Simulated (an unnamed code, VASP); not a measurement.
# Cross-check of Eu2CN2Cl2 between VASP and the unnamed code

Aim: how closely do two programs agree when they are given the same cell, functional and k mesh? The cell is taken from a series of runs on this material, whose earlier steps may have relaxed, scaled, displaced or heated it; both programs get it as it stands.

Main program and level: unnamed code; plane waves, with VASP 6.6.1 beside it; HSE06.

### Step 1. Set-up

The structure is monoclinic, space group C2/m (No. 12). Conventional cell: a = 9.620 Å, b = 4.230 Å, c = 7.222 Å, α = 90.00°, β = 98.00°, γ = 90.00°. Nearest to Eu lie 3 N at 2.60 to 2.62 Å and 4 Cl at 2.99 to 3.00 Å and 3 C at 3.28 to 3.33 Å. Cl has 4 Eu at 2.99 to 3.00 Å nearest. Nearest to N lie 1 C at 1.23 Å and 3 Eu at 2.60 to 2.62 Å. Nearest to C lie 2 N at 1.23 Å and 6 Eu at 3.28 to 3.33 Å. Farther neighbours and most contacts between anions are not listed.

As a file:

```cif
data_structure
_symmetry_space_group_name_H-M 'C2/m'
_symmetry_Int_Tables_number 12
_cell_length_a 9.6200
_cell_length_b 4.2299
_cell_length_c 7.2224
_cell_angle_alpha 90.000
_cell_angle_beta 98.002
_cell_angle_gamma 90.000
_cell_volume 291.03
loop_
_atom_site_label
_atom_site_type_symbol
_atom_site_symmetry_multiplicity
_atom_site_Wyckoff_symbol
_atom_site_fract_x
_atom_site_fract_y
_atom_site_fract_z
_atom_site_occupancy
Eu1 Eu 4 i 0.68154 0.00000 0.26961 1
Cl1 Cl 4 i 0.62950 0.00000 0.85040 1
N1 N 4 i 0.88370 0.00000 0.55270 1
C1 C 2 c 0.00000 0.00000 0.50000 1
```

### Step 2. The unnamed code: single point, HSE06

The unnamed code runs on its default PAW (the set named soft_2) files.

A single point takes one fixed geometry, so differences don't come from the geometry; what else differs is listed under the comparison.

The input, input.yaml:

```yaml
crystal:
  lattice:
    - [4.81, -2.11495, 0.0]
    - [4.81, 2.11495, 0.0]
    - [-1.0054134596, 0.0, 7.1520770085]
  atoms:
    - { symbol: Eu, position: [0.68154, 0.68154, 0.26961], spin: 7.0 }
    - { symbol: Eu, position: [0.31846, 0.31846, 0.73039], spin: 7.0 }
    - { symbol: Cl, position: [0.6295, 0.6295, 0.8504] }
    - { symbol: Cl, position: [0.3705, 0.3705, 0.1496] }
    - { symbol: "N", position: [0.8837, 0.8837, 0.5527] }
    - { symbol: "N", position: [0.1163, 0.1163, 0.4473] }
    - { symbol: C, position: [0.0, 0.0, 0.5] }
magnetization:
  spin_polarized: true
kpoints:
  mp_grid: { grid: [3, 3, 2] }
scf:
  lower_state_search: "off"
  occupations: { method: fermi_dirac, width: 0.01 }
hamiltonian:
  xc: hse06
output:
  efg:
    contact_densities: true
    quadrupole_moments_barn: { Eu: 0.903, Cl: -0.08112, "N": 0.02044 }
  forces: true
```

Launch:

```console
$ dft run input.yaml --threads 2 --pin off --max-ram 5120MiB --backend cpu --events-out ev --progress --plain --runs-dir out
```

Numbers of over 12 decimals in the logs are rounded to 6 here.

What it wrote:

```text
Eu: output.efg is read without spin–orbit coupling, which moves field gradients at and beside such atoms by some per cent and up to a factor of two; PAW files take it under magnetization.noncollinear and magnetization.spin_orbit
Engine: dft, aarch64-unknown-linux-gnu
Pseudopotentials: kind: paw
Pseudopotential: Eu, paw, valence charge 17, recommended cutoff 420 eV (normal), Eu.paw
Pseudopotential: Cl, paw, valence charge 7, recommended cutoff 420 eV (normal), Cl.paw
Pseudopotential: N, paw, valence charge 5, recommended cutoff 420 eV (normal), N.paw
Pseudopotential: C, paw, valence charge 4, recommended cutoff 420 eV (normal), C.paw
Functional definition: HSE06
  parameter a = 0.25
  parameter omega = 0.11/bohr
  exchange = pbe_x - a*pbe_x_sr(omega) + a*exact_x_sr(omega)
  correlation = pbe_c
Crystal: 7 atoms, lattice volume = 145.515 Å³
Basis set: ecut = 420 eV, 2823 PW (Γ), exchange–correlation on 72×72×100 points (8 copies of the dense FFT grid, shifted against one another)
Bands: 46, of which v1, the nominal top of the filled ones, is band 31 counted from 1 (30 counted from 0)
Symmetry: 4 space group operations
Space group: C2/m (ITA 12), of the structure as read, at distance tolerance 5.3e-5 Å
Magnetic group: BNS 12.58 (UNI 65), of the structure as read, at distance tolerance 5.3e-5 Å
k-points: 8 of 18
Non-local potential: Eu, projectors of the file, l = 0: 3, l = 1: 2, l = 2: 2, l = 3: 3
Non-local potential: Cl, projectors of the file, l = 0: 2, l = 1: 2, l = 2: 2
Non-local potential: N, projectors of the file, l = 0: 2, l = 1: 2, l = 2: 1
Non-local potential: C, projectors of the file, l = 0: 2, l = 1: 2, l = 2: 1
PAW form: soft (Blöchl's): semilocal exchange-correlation on the pseudo side does not see the compensation charge
PAW frozen core: Eu, regenerated for the run's functional, and the local potential with it (the file was generated under x = pbe(κ = 0.804, μ = 0.219515), c = pbe(β = 0.066725))
PAW frozen core: Cl, regenerated for the run's functional, and the local potential with it (the file was generated under x = pbe(κ = 0.804, μ = 0.219515), c = pbe(β = 0.066725))
PAW frozen core: N, regenerated for the run's functional, and the local potential with it (the file was generated under x = pbe(κ = 0.804, μ = 0.219515), c = pbe(β = 0.066725))
PAW frozen core: C, regenerated for the run's functional, and the local potential with it (the file was generated under x = pbe(κ = 0.804, μ = 0.219515), c = pbe(β = 0.066725))
PAW one-centre angular grid: Eu, 590 points (default); XC on 96 Gauss nodes
PAW one-centre angular grid: Cl, 110 points (default); XC on 64 Gauss nodes
PAW one-centre angular grid: N, 110 points (default); XC on 64 Gauss nodes
PAW one-centre angular grid: C, 110 points (default); XC on 64 Gauss nodes
Initial density: superposition of atomic densities (chi_scale 0.1, normalization cell, long waves kept (reshape's long-wave potential 0.15 eV rms))
Starting moments: Σ|m| = 14 μB on 2 of 7 sites
Initial wavefunctions: pseudopotential atomic-orbital guess
Functional: x = pbe(κ = 0.804, μ = 0.219515), c = pbe(β = 0.066725), warm-up for x = pbe(κ = 0.804, μ = 0.219515) + 0.25 (exact − pbe) at short range (hse, ω = 0.207870 Å⁻¹), c = pbe(β = 0.066725); HSE06 as pw.x's `hse` composes it (authors' and Libxc's form: `xc: wpbeh`)
iter 1 solved again at ethr=2.72e-2 eV; its pass at ethr=1.00e-1 eV (dr2=1.69e1 eV) is discarded
SCF iter   1: F=—  HF=-20721.349754 eV  |F-HF|=—  |Δ(HF+E_count)|=         —  Δρ=2.43e-1 (↑2.43e-1 ↓1.87e-1)  dr2=1.69e1  dr2_m=5.92e1  M=14.000 μB ∫|m|=14.372 μB  β_m=1.00  ethr=2.72e-2  ⟨swp⟩=2.1  Hψ=3409  notcnv=0
preconditioner: auto → none  [insulator: Δε(μ)=1.925 eV  Ē_g=11.968 eV  σ=0.010 eV  W_gap=1.00  n_scr=30 (ndim 8)  ℏωp=23.4 eV  f_vac=0.013  D(μ)=0.00/eV (n_scr^D=0)]
SCF iter   2: F=—  HF=-20704.432292 eV  |F-HF|=—  |Δ(HF+E_count)|=    1.69e1  Δρ=3.49e-2 (↑3.49e-2 ↓2.44e-2)  dr2=1.77e0  dr2_m=7.57e-1  M=14.000 μB ∫|m|=14.224 μB  β_m=1.00  ethr=2.72e-2  ⟨swp⟩=5.0  Hψ=2067  notcnv=0  defer=2
SCF iter   3: F=—  HF=-20709.771243 eV  |F-HF|=—  |Δ(HF+E_count)|=    5.34e0  Δρ=1.22e-2 (↑1.22e-2 ↓9.30e-3)  dr2=3.20e-1  dr2_m=1.89e-2  M=14.000 μB ∫|m|=14.194 μB  β_m=1.00  ethr=2.85e-3  ⟨swp⟩=6.7  Hψ=2325  notcnv=0  defer=4
SCF iter   4: F=—  HF=-20715.696522 eV  |F-HF|=—  |Δ(HF+E_count)|=    5.93e0  Δρ=6.09e-3 (↑6.09e-3 ↓5.98e-3)  dr2=8.72e-2  dr2_m=1.18e-2  M=14.000 μB ∫|m|=14.184 μB  β_m=0.30  ethr=5.17e-4  ⟨swp⟩=5.2  Hψ=2115  notcnv=0
iter 5 solved again at ethr=1.36e-5 eV; its pass at ethr=1.41e-4 eV (dr2=8.42e-3 eV) is discarded
[...]
SCF iter   7: F=—  HF=-20727.819547 eV  |F-HF|=—  |Δ(HF+E_count)|=   1.97e-9  Δρ=1.87e-6 (↑1.87e-6 ↓3.94e-7)  dr2=6.54e-9  dr2_m=1.11e-9  M=14.000 μB ∫|m|=14.168 μB  β_m=0.67  ethr=7.80e-11  ⟨swp⟩=6.0  Hψ=2261  notcnv=0  defer=21
SCF iter   8: F=—  HF=-20727.819547 eV  |F-HF|=—  |Δ(HF+E_count)|=  4.95e-10  Δρ=5.20e-7 (↑3.50e-7 ↓5.20e-7)  dr2=3.82e-10  dr2_m=1.57e-10  M=14.000 μB ∫|m|=14.168 μB  β_m=0.81  ethr=9.66e-12  ⟨swp⟩=6.6  Hψ=2038  notcnv=0  defer=22
[...]
SCF iter   2: F=—  HF=-20727.819537 eV  |F-HF|=—  |Δ(HF+E_count)|=   3.51e-7  Δρ=6.48e-6 (↑6.48e-6 ↓1.31e-6)  dr2=3.40e-8  dr2_m=1.74e-8  M=14.000 μB ∫|m|=14.168 μB  β_m=0.52  ethr=5.89e-11  ⟨swp⟩=5.8  Hψ=2024  notcnv=0  defer=24
SCF iter   3: F=—  HF=-20727.819537 eV  |F-HF|=—  |Δ(HF+E_count)|=   7.12e-8  Δρ=2.87e-6 (↑2.87e-6 ↓2.01e-6)  dr2=8.88e-9  dr2_m=4.61e-9  M=14.000 μB ∫|m|=14.168 μB  β_m=0.60  ethr=4.46e-11  ⟨swp⟩=6.2  Hψ=2286  notcnv=0  defer=9
SCF iter   4: F=—  HF=-20727.819537 eV  |F-HF|=—  |Δ(HF+E_count)|=   1.99e-9  Δρ=2.03e-6 (↑2.03e-6 ↓4.20e-7)  dr2=2.79e-9  dr2_m=1.80e-9  M=14.000 μB ∫|m|=14.168 μB  β_m=0.64  ethr=1.29e-11  ⟨swp⟩=5.7  Hψ=1980  notcnv=0  defer=17
SCF iter   5: F=—  HF=-20727.819537 eV  |F-HF|=—  |Δ(HF+E_count)|=   1.79e-9  Δρ=5.99e-7 (↑5.99e-7 ↓1.89e-7)  dr2=4.40e-10  dr2_m=1.36e-10  M=14.000 μB ∫|m|=14.168 μB  β_m=0.63  ethr=4.17e-12  ⟨swp⟩=6.1  Hψ=1901  notcnv=0  defer=15
SCF iter   6: F=-20727.819537 eV  HF=-20727.819537 eV  |F-HF|=1.09e-11  |Δ(HF+E_count)|=  4.00e-11  Δρ=1.58e-7 (↑1.58e-7 ↓8.42e-8)  dr2=2.92e-11  dr2_m=1.12e-11  M=14.000 μB ∫|m|=14.168 μB  ethr=1.00e-12  ⟨swp⟩=5.7  Hψ=1630  notcnv=0
SCF 4 converged in 6 iterations: F = -20727.819537 eV  dr2 = 2.92e-11
  Residual-converged pass: ⟨swp⟩=3.5  Hψ=1507  notcnv=0  max |occ|·‖R‖ = 2.6e-7 eV (tolerance 2.7e-7 eV)  dr2=2.64e-11  dr2_m=1.23e-11  dr2_onsite=1.04e-11  max |Δocc| = 0.0e0
hybrid outer 3: dexx = +5.834e-7 eV, tail = 1.59e-8 eV, Δε = 2.78e-4 eV (about 2.03e-5 eV left of the loop's levels), ΔF = 9.64e-4 eV/Å (tail 6.65e-4)
this state was not tested for a lower state beside it, because the functional holds exact exchange (a hybrid, or Hartree-Fock), whose exchange loop this test does not read (fock_operator); the stability check (scf.self_checks: high) cannot read this state: a pseudopotential is PAW: the check reads norm-conserving sets alone
hybrid SCF converged: 3 outer / 22 inner (+14 warm-up), last move |dexx| = 5.83e-7 eV, tail = 1.59e-8 eV
Magnetization: 14.0000 μB (38.0000 up, 24.0000 down)
Absolute magnetization: 14.1675 μB (∫|ρ↑−ρ↓|, with the PAW one-centre terms)
Spin contamination: 0.0134 ħ² per cell (⟨S²⟩ above its minimum at these occupations)
Per-site moments (μB) at R_I (Å): [(6.819904, 1.070764), (6.819904, 1.070764), (-0.011299, 1.235252), (-0.011299, 1.235252), (-0.014237, 0.507754), (-0.014237, 0.507754), (0.00187758, 0.507754)]
Free energy (F): -20727.819537 eV
Frozen-core exchange: fock
Harris-Foulkes:  -20727.819537 eV  (|F-HF|=1.09e-11)
Internal energy: -20727.819537 eV  (E = F + TS)
E sigma→0 (E₀):  -20727.819537 eV
Fermi energy:    8.846283 eV
--- Per-component energies (eV) ---
  E_band       = -211.092978
  E_kinetic    = 1366.325885
  E_local      = -5674.269459  (includes V_loc(G=0)·N_el)
  E_nonlocal   = 1147.806160
  E_hartree    = 2207.797423
  E_xc         = -588.702950
  E_vxc        = -682.644002  (∫ρ·V_xc dr)
  E_exx        = -171.607438  (= α·E_x^exact, valence–valence)
  E_paw        = -14439.686346  (= ΣΔE_a)
  E_vpaw       = -440.691949  (= ΣTr[D̂ρ^β])
  E_aug_tail   = 0.000377  (compensation charges beyond the density's cutoff)
  E_ewald      = -4575.769726
  E_core_change = 0.286538  (= ΣΔE_core)
  E_smearing   = -0.000000  (= −TS)
  E_closure    = -0.000001  (closes the sum)
  Σ components = -20727.819537   (vs F -20727.819537, Δ=-3.64e-12)
--- Forces (eV/Å), atoms counted from 1 ---
  atom   1  Eu    -0.00689063     0.00000000     0.04948459
  atom   2  Eu     0.00689063    -0.00000000    -0.04948459
  atom   3  Cl    -0.01037842     0.00000000     0.02791569
  atom   4  Cl     0.01037842    -0.00000000    -0.02791569
  atom   5  N      0.54725746    -0.00000000    -0.14877317
  atom   6  N     -0.54725746     0.00000000     0.14877317
  atom   7  C      0.00000000     0.00000000     0.00000000
  max |Σ_I F_I| component: 1.58e-30 eV/Å
--- PAW observables at the nuclei: V_zz in 10²¹ V/m², potentials from the cell's mean, atoms counted from 1 ---
  atom   1  Eu V_zz =    +5.023988   η = 0.3411   by run symmetry: allowed   C_q = +109.6960 MHz
            electrostatic potential = -11496.552163 V   contact ρ = 3670881.407625 e/Å³   contact ρ_s (e/Å³): all electrons +3.521514, valence +64.616759
  atom   2  Eu V_zz =    +5.023988   η = 0.3411   by run symmetry: allowed   C_q = +109.6960 MHz
            electrostatic potential = -11496.552163 V   contact ρ = 3670881.407625 e/Å³   contact ρ_s (e/Å³): all electrons +3.521514, valence +64.616759
  atom   3  Cl V_zz =    +1.114615   η = 0.0037   by run symmetry: allowed   C_q = -2.1863 MHz
            electrostatic potential = -1776.697431 V   contact ρ = 24067.227405 e/Å³   contact ρ_s (e/Å³): all electrons -0.131059, valence -0.134550
  atom   4  Cl V_zz =    +1.114615   η = 0.0037   by run symmetry: allowed   C_q = -2.1863 MHz
            electrostatic potential = -1776.697431 V   contact ρ = 24067.227405 e/Å³   contact ρ_s (e/Å³): all electrons -0.131059, valence -0.134550
  atom   5  N  V_zz =    +1.155598   η = 0.0374   by run symmetry: allowed   C_q = +0.5711 MHz
            electrostatic potential = -514.424441 V   contact ρ = 1411.717150 e/Å³   contact ρ_s (e/Å³): all electrons -0.274840, valence -0.298209
  atom   6  N  V_zz =    +1.155598   η = 0.0374   by run symmetry: allowed   C_q = +0.5711 MHz
            electrostatic potential = -514.424441 V   contact ρ = 1411.717150 e/Å³   contact ρ_s (e/Å³): all electrons -0.274840, valence -0.298209
  atom   7  C  V_zz =    -4.443612   η = 0.0273   by run symmetry: allowed
            electrostatic potential = -413.307040 V   contact ρ = 867.829554 e/Å³   contact ρ_s (e/Å³): all electrons +0.036749, valence +0.040272
--- Band table (eV; the first three rows and the last of 16) ---
  k-point 0 ↑: bands = [... 27 lower, 7.0415, 7.0427, 7.0489, 7.0650, 7.0805, 7.0869, 7.1021, 7.1364, ... 4 higher]
  k-point 1 ↑: bands = [... 27 lower, 7.0418, 7.0448, 7.0619, 7.0762, 7.0888, 7.0899, 7.1063, 7.1199, ... 4 higher]
  k-point 2 ↑: bands = [... 27 lower, 7.0326, 7.0414, 7.0544, 7.0557, 7.0722, 7.0859, 7.0905, 7.1045, ... 4 higher]
  k-point 7 ↓: bands = [... 27 lower, 12.6474, 13.4503, 13.6572, 14.1239, 14.2543, 14.4263, 14.4560, 14.7337, ... 4 higher]
  guard bands above this table: 7 of the run's 46 bands. The solve was not asked for them (output.publish_guard_bands: true or output.eigenvalues: true publishes all)
```

Run time: 3.4 min. Hardware: 2 threads of Arm Neoverse N1, shared host; peak memory 1.5 GiB.

The column dr2 measures how far the density is from self-consistency, as an energy; F and HF (Harris–Foulkes) agree once it is small.

(Continued in part 2 of 2.)

[Lines on the potential files, build, host, timing and source positions are cut from VASP's logs without a mark.]

[Logs are printed without paths, hosts, clocks, repeated set-up lines and the standing remarks that a program may print on its own settings, such as how far it seeks lower states.]

[Hosts, paths, dates, database ids (printed as entryN), source tags and the programs' standing remarks are cut or masked in the printed files.]

[VASP runs that did not converge can be left out without a line of their own.]
